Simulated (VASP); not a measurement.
## Si: GW quasiparticle gap

Wanted: how far GW moves the Kohn-Sham levels of Si. The cell has space group Fd-3m, a computed entry that need not be the common form of this compound. The start is a computed cell from the Materials Project.

Main program and level: VASP 6.6.1; PBE; plane waves and PAW (Si_GW), in the first sound run; inputs show where later runs differ.

Most raw output is cut from this account.

## (1) Starting point

Symmetry: Fd-3m, No. 227, cubic system. The conventional cell has a = 5.444 Å, b = 5.444 Å, c = 5.444 Å, α = 90.00°, β = 90.00°, γ = 90.00°. Si has 4 Si at 2.36 Å nearest.

As a file:

```xyz
2
Lattice="0.0000 2.7219 2.7219 2.7219 0.0000 2.7219 2.7219 2.7219 0.0000" Properties=species:S:1:pos:R:3 pbc="T T T"
Si    2.7219    2.7219    2.7219
Si    4.0828    4.0828    4.0828
```

## (2) Ground state

The orbitals come from a self-consistent PBE run with a tight EDIFF and a narrow smearing. KPOINTS_OPT adds the bands along a path, which shows whether the mesh holds the band edges.

File INCAR:

```
SYSTEM = Si
PREC = Accurate
ENCUT = 300
EDIFF = 1E-08
NELM = 100
ISMEAR = 0
SIGMA = 0.01
LREAL = .FALSE.
ALGO = Normal
GGA = PE
NBANDS = 10
LORBIT = 11
LWAVE = .TRUE.
LCHARG = .FALSE.
KPAR = 4
```

File POSCAR:

```
Si
1.0
    0.0000000000      2.7218511865      2.7218511865
    2.7218511865      0.0000000000      2.7218511865
    2.7218511865      2.7218511865      0.0000000000
Si
2
Direct
    0.5000000000      0.5000000000      0.5000000000
    0.7500000000      0.7500000000      0.7500000000
```

File KPOINTS:

```
Automatic mesh
0
Gamma
6 6 6
0 0 0
```

File KPOINTS_OPT:

```
Line mode
12
Line-mode
Reciprocal
  0.00000000   0.00000000   0.00000000 GAMMA
  0.50000000   0.00000000   0.50000000 X

  0.50000000   0.00000000   0.50000000 X
  0.50000000   0.25000000   0.75000000 W

  0.50000000   0.25000000   0.75000000 W
  0.37500000   0.37500000   0.75000000 K

  0.37500000   0.37500000   0.75000000 K
  0.00000000   0.00000000   0.00000000 GAMMA

  0.00000000   0.00000000   0.00000000 GAMMA
  0.50000000   0.50000000   0.50000000 L

  0.50000000   0.50000000   0.50000000 L
  0.62500000   0.25000000   0.62500000 U

  0.62500000   0.25000000   0.62500000 U
  0.50000000   0.25000000   0.75000000 W

  0.50000000   0.25000000   0.75000000 W
  0.50000000   0.50000000   0.50000000 L

  0.50000000   0.50000000   0.50000000 L
  0.37500000   0.37500000   0.75000000 K

  0.62500000   0.25000000   0.62500000 U
  0.50000000   0.00000000   0.50000000 X
```

The projector-augmented-wave data sets are Si_GW (PBE family, release 64).

The run is started by

```sh
mpirun -np 4 vasp_std
```

It took 2.8 s on 4 MPI ranks of Intel Xeon 6975P-C (Granite Rapids), shared host; peak memory 0.49 GiB; 8.9 s of CPU time.

Numbers from this step:

```
free energy (TOTEN)               : -10.82 eV
Fermi energy                      : 5.505 eV
pressure                          : 1.291 GPa
least gap on mesh and path        : 0.5874 eV
least direct gap on mesh and path : 2.560 eV
```

The highest empty bands on the path are converged less tightly, to about 0.1 eV. Electronic bands along the path, in eV, zero at the valence-band top; v1 is the highest filled band, c1 the lowest empty one:

| point | v4 | v3 | v2 | v1 | c1 | c2 | c3 | c4 |
| --- | --- | --- | --- | --- | --- | --- | --- | --- |
| Γ | -11.91 | 0.00 | 0.00 | 0.00 | 2.56 | 2.56 | 2.56 | 3.28 |
| 0.45 of the way | -11.02 | -3.11 | -1.70 | -1.70 | 1.28 | 3.48 | 5.34 | 5.34 |
| X | -7.79 | -7.79 | -2.83 | -2.83 | 0.72 | 0.72 | 10.05 | 10.05 |
| 0.45 of the way | -7.73 | -7.73 | -3.32 | -3.32 | 1.79 | 1.79 | 8.12 | 8.12 |
| W | -7.63 | -7.63 | -3.82 | -3.82 | 4.28 | 4.28 | 4.98 | 4.98 |
| 0.45 of the way | -8.04 | -7.30 | -4.13 | -3.15 | 2.50 | 4.23 | 6.02 | 6.24 |
| K | -8.21 | -7.21 | -4.27 | -2.41 | 1.22 | 4.13 | 7.45 | 7.99 |
| 0.45 of the way | -10.51 | -4.57 | -3.05 | -0.88 | 2.85 | 4.05 | 4.37 | 5.74 |
| Γ | -11.91 | 0.00 | 0.00 | 0.00 | 2.56 | 2.56 | 2.56 | 3.28 |
| 0.55 of the way | -10.97 | -4.31 | -0.83 | -0.83 | 1.92 | 3.53 | 3.53 | 7.22 |
| L | -9.60 | -6.94 | -1.19 | -1.19 | 1.51 | 3.35 | 3.35 | 7.72 |
| 0.45 of the way | -9.27 | -6.80 | -2.97 | -1.67 | 2.11 | 4.12 | 4.51 | 7.38 |
| U | -8.21 | -7.21 | -4.27 | -2.41 | 1.22 | 4.13 | 7.45 | 7.99 |
| 0.55 of the way | -8.04 | -7.30 | -4.13 | -3.15 | 2.50 | 4.23 | 6.02 | 6.24 |
| W | -7.63 | -7.63 | -3.82 | -3.82 | 4.28 | 4.28 | 4.98 | 4.98 |
| 0.55 of the way | -9.16 | -6.77 | -3.22 | -1.99 | 2.93 | 3.12 | 5.48 | 7.41 |
| L | -9.60 | -6.94 | -1.19 | -1.19 | 1.51 | 3.35 | 3.35 | 7.72 |
| 0.45 of the way | -9.27 | -6.80 | -2.97 | -1.67 | 2.11 | 4.12 | 4.51 | 7.38 |
| K | -8.21 | -7.21 | -4.27 | -2.41 | 1.22 | 4.13 | 7.45 | 7.99 |
| jump to U | -8.21 | -7.21 | -4.27 | -2.41 | 1.22 | 4.13 | 7.45 | 7.99 |
| 0.45 of the way | -7.88 | -7.62 | -3.59 | -2.71 | 0.87 | 2.04 | 8.88 | 9.29 |
| X | -7.79 | -7.79 | -2.83 | -2.83 | 0.72 | 0.72 | 10.05 | 10.05 |

The cell has a gap of 0.587 eV on mesh and path.

## (3) Empty bands, functional PBE

The next step needs empty bands that the ground-state run didn't converge, so the Hamiltonian is diagonalised exactly for NBANDS bands, in a single step. LOPTICS writes the k-derivatives of the orbitals (WAVEDER), which give the long-wavelength limit of the screening.

File INCAR:

```
SYSTEM = Si
PREC = Accurate
ENCUT = 300
ISMEAR = 0
SIGMA = 0.01
LREAL = .FALSE.
GGA = PE
NBANDS = 224
ALGO = Exact
NELM = 1
LWAVE = .TRUE.
LCHARG = .FALSE.
LOPTICS = .TRUE.
NEDOS = 1000
CSHIFT = 0.1
```

POSCAR is that of step 2.

KPOINTS is that of step 2.

The run is started by

```sh
mpirun -np 4 vasp_std
```

Wall time 2.6 s (4 MPI ranks); peak memory 0.54 GiB.

The gap is read on the k-mesh alone, so it is an upper bound where the band edges lie off the mesh.

Numbers from this step:

| Property | Result |
| --- | --- |
| gap on the k-mesh | 0.7245 eV |
| least direct gap on the k-mesh | 2.560 eV |

WAVECAR now holds 224 bands for 8 electrons. Its independent-particle dielectric tensor has xx, yy, zz = 17.0, 17.0, 17.0 on this mesh, which isn't tested for convergence in mesh or bands and lacks local fields.

## (4) evGW0

This step: evGW0 on PBE; plane waves and PAW (Si_GW) (VASP 6.6.1).

The lowest NBANDSGW levels in G are updated for four passes while W stays fixed, so the result depends less on the starting levels.

File INCAR:

```
SYSTEM = Si
PREC = Accurate
ENCUT = 300
ISMEAR = 0
SIGMA = 0.01
LREAL = .FALSE.
GGA = PE
NBANDS = 224
ALGO = EVGW0
NELMGW = 4
ENCUTGW = 180
NOMEGA = 48
PRECFOCK = Fast
NBANDSGW = 12
LWAVE = .FALSE.
LCHARG = .FALSE.
```

POSCAR is that of step 3.

KPOINTS is that of step 3.

The run is started by

```sh
mpirun -np 4 vasp_std
```

It took 5.9 min on 4 MPI ranks; peak memory 1.3 GiB.

This step gave:

```yaml
quasiparticle_gap_on_the_mesh: 1.333 eV
smallest_direct_quasiparticle_gap_on_the_mesh: 3.326 eV
gap_of_the_starting_orbitals_on_the_mesh: 0.7245 eV
```

QP gap by iteration, by row:

| iteration | gap (eV) | direct gap (eV) |
| --- | --- | --- |
| 1 | 1.249 | 3.226 |
| 2 | 1.32 | 3.311 |
| 3 | 1.331 | 3.324 |
| 4 | 1.333 | 3.326 |

GW takes the gap from 0.724 to 1.333 eV. The mesh misses a band edge: at the starting level the path gave a gap 0.14 eV smaller. The value holds for 224 bands, ENCUTGW = 180 eV and this mesh, and isn't shown to be converged in them.

## (5) G0W0, one more run, GW level G0W0

This step: G0W0 on PBE; plane waves and PAW (Si_GW) (VASP 6.6.1).

A run with a slip in its input follows, to show how it looks in the output.

INCAR, as its differences from that of step 4:

```diff
@@ -9,3 +9,3 @@
 ALGO = EVGW0
-NELMGW = 4
+NELMGW = 1
 ENCUTGW = 180
```

POSCAR is that of step 4.

KPOINTS is that of step 4.

The run is started by

```sh
mpirun -np 4 vasp_std
```

Elapsed: 90 s, on 4 MPI ranks; peak memory 1.3 GiB; 5.9 min of CPU time.

Convergence was reached, but on settings outside the sound range, so the numbers are no properties of the crystal.

The fault in the input: no derivatives of the orbitals. 

## (6) Orbitals for another starting point

This step: PBE; plane waves and PAW (Si_GW) (VASP 6.6.1).

A hybrid converges faster from good orbitals, so a cheap PBE run writes WAVECAR first.

File INCAR:

```
SYSTEM = Si
PREC = Accurate
ENCUT = 300
EDIFF = 1E-05
NELM = 100
ISMEAR = 0
SIGMA = 0.01
LREAL = .FALSE.
ALGO = Normal
GGA = PE
NBANDS = 10
LORBIT = 11
LWAVE = .TRUE.
LCHARG = .FALSE.
KPAR = 4
```

POSCAR is that of step 5.

KPOINTS is that of step 5.

The run is started by

```sh
mpirun -np 4 vasp_std
```

Elapsed: 1.4 s, on 4 MPI ranks; peak memory 0.48 GiB.

Numbers from this step:

```
pressure : 1.292 GPa
```

The run ends at a pressure of 1.29 GPa.

## (7) Another starting point

This step: HSE06; plane waves and PAW (Si_GW) (VASP 6.6.1).

To see how much the result owes to its start, the ground state is made again with HSE06. A small SIGMA keeps every occupation at zero or full.

File INCAR:

```
SYSTEM = Si
PREC = Accurate
ENCUT = 300
EDIFF = 1E-08
NELM = 100
ISMEAR = 0
SIGMA = 0.01
LREAL = .FALSE.
ALGO = Normal
LHFCALC = .TRUE.
AEXX = 0.25
GGA = PE
HFSCREEN = 0.2
LASPH = .TRUE.
NBANDS = 10
PRECFOCK = Fast
LORBIT = 11
LWAVE = .TRUE.
LCHARG = .FALSE.
KPAR = 4
```

POSCAR is that of step 6.

KPOINTS is that of step 6.

The run starts from files that an earlier step left in the folder.

The run is started by

```sh
mpirun -np 4 vasp_std
```

It took 34 s on 4 MPI ranks; peak memory 0.87 GiB; 2.2 min of CPU time.

The PAW data sets were made with PBE, which is usual practice but a small mismatch for other functionals.

Numbers from this step:

```
free energy (TOTEN)            : -12.52 eV
Fermi energy                   : 5.108 eV
gap on the k-mesh              : 1.316 eV
least direct gap on the k-mesh : 3.333 eV
```

## (8) Empty bands, functional HSE06

ALGO = Exact makes the empty bands from the converged ground state in one step. LOPTICS writes the k-derivatives of the orbitals (WAVEDER), which give the long-wavelength limit of the screening.

File INCAR:

```
SYSTEM = Si
PREC = Accurate
ENCUT = 300
ISMEAR = 0
SIGMA = 0.01
LREAL = .FALSE.
LHFCALC = .TRUE.
AEXX = 0.25
GGA = PE
HFSCREEN = 0.2
LASPH = .TRUE.
NBANDS = 224
PRECFOCK = Fast
ALGO = Exact
NELM = 1
LWAVE = .TRUE.
LCHARG = .FALSE.
LOPTICS = .TRUE.
NEDOS = 1000
CSHIFT = 0.1
```

POSCAR is that of step 7.

KPOINTS is that of step 7.

The run starts from files that an earlier step left in the folder.

The run is started by

```sh
mpirun -np 4 vasp_std
```

It took 2 min on 4 MPI ranks; peak memory 1 GiB; 7.9 min of CPU time.

## (9) G0W0

This step: G0W0 on HSE06; plane waves and PAW (Si_GW) (VASP 6.6.1).

One pass of GW corrects the levels to first order, with G and W from the starting orbitals.

File INCAR:

```
SYSTEM = Si
PREC = Accurate
ENCUT = 300
ISMEAR = 0
SIGMA = 0.01
LREAL = .FALSE.
LHFCALC = .TRUE.
AEXX = 0.25
GGA = PE
HFSCREEN = 0.2
LASPH = .TRUE.
NBANDS = 224
PRECFOCK = Fast
ALGO = EVGW0
NELMGW = 1
ENCUTGW = 180
NOMEGA = 48
NBANDSGW = 12
LWAVE = .FALSE.
LCHARG = .FALSE.
```

POSCAR is that of step 8.

KPOINTS is that of step 8.

The run starts from files that an earlier step left in the folder.

The run is started by

```sh
mpirun -np 4 vasp_std
```

Wall time 98 s (4 MPI ranks); peak memory 1.7 GiB; 6.4 min of CPU time.

Numbers from this step:

| Property | Result |
| --- | --- |
| quasiparticle gap on the mesh | 1.514 eV |
| smallest direct quasiparticle gap on the mesh | 3.550 eV |
| gap of the starting orbitals on the mesh | 1.316 eV |

GW takes the gap from 1.316 to 1.514 eV. That is +265 meV against the one-shot pass on PBE. The value holds for 224 bands, ENCUTGW = 180 eV and this mesh, and isn't shown to be converged in them.

## (10) Summary

This step: GW series: evGW0 on PBE, G0W0 on HSE06; plane waves and PAW (VASP 6.6.1).

No new run; the numbers come from the runs before.

Cost is wall time times ranks on a shared host, with the step that makes the empty bands. GW runs:

| level | bands | ENCUTGW (eV) | NOMEGA | k mesh | starting gap (eV) | quasiparticle gap (eV) | direct gap (eV) | cost (core minutes) |
| --- | --- | --- | --- | --- | --- | --- | --- | --- |
| evGW0 on PBE | 224 | 180 | 48 | 6x6x6 | 0.7245 | 1.333 | 3.326 | 23.85 |
| G0W0 on HSE06 | 224 | 180 | 48 | 6x6x6 | 1.316 | 1.514 | 3.55 | 14.53 |

## (11) Results

```
evGW0 on PBE, 224 bands, ENCUTGW 180 eV, NOMEGA 48, mesh 6×6×6  : 0.724 → 1.333 eV
G0W0 on HSE06, 224 bands, ENCUTGW 180 eV, NOMEGA 48, mesh 6×6×6 : 1.316 → 1.514 eV
```

**Reading.** evGW0 gives a quasiparticle gap of 1.333 eV on the mesh, 0.61 eV over the PBE gap on the same mesh. On mesh and path the starting valence top lies at Γ and the conduction bottom at (0.409, 0, 0.409), so the starting gap is indirect. The GW mesh misses an edge: at the starting level the gap along the path is 0.14 eV smaller, and with that offset the quasiparticle gap would be about 1.20 eV. Over the final values of the levels run here the gap spans 1.33 to 1.51 eV. In evGW0 the first pass, which is the one-shot result, gives 1.249 eV and pass 4 gives 1.333 eV; the last pass changed the gap by +2 meV, so the loop is converged. One-shot gaps: 1.249 eV from PBE and 1.514 eV from HSE06. The starting gaps span 0.59 eV and the one-shot gaps 0.27 eV. Bands, response cutoff and mesh weren't tested for convergence. Not tabulated here, as repeats of values shown or as unfit to read for their mesh, reference level or band range: eps2 curves (empty bands); eps1 curves and static values (empty bands); gaps (empty bands). The run with no derivatives of the orbitals isn't used: without WAVEDER the long-wavelength part of the screening is missing, which converges slowly with the mesh. It gave 2.823 eV for the quasiparticle gap on the mesh, against 1.333 eV in the first run without the slip.

[Lines on the potential files, build, host, timing and source positions are cut from VASP's logs without a mark.]

[Logs are printed without paths, hosts, clocks, repeated set-up lines and the standing remarks that a program may print on its own settings, such as how far it seeks lower states.]

[Hosts, paths, dates, database ids (printed as entryN), source tags and the programs' standing remarks are cut or masked in the printed files.]

[Pressures printed for these runs are not shown converged in the cutoff: they can be off by several GPa and have the wrong sign.]

[In band tables of VASP the shares of atoms and orbitals are scaled to a sum of 1 inside the atoms' spheres.]
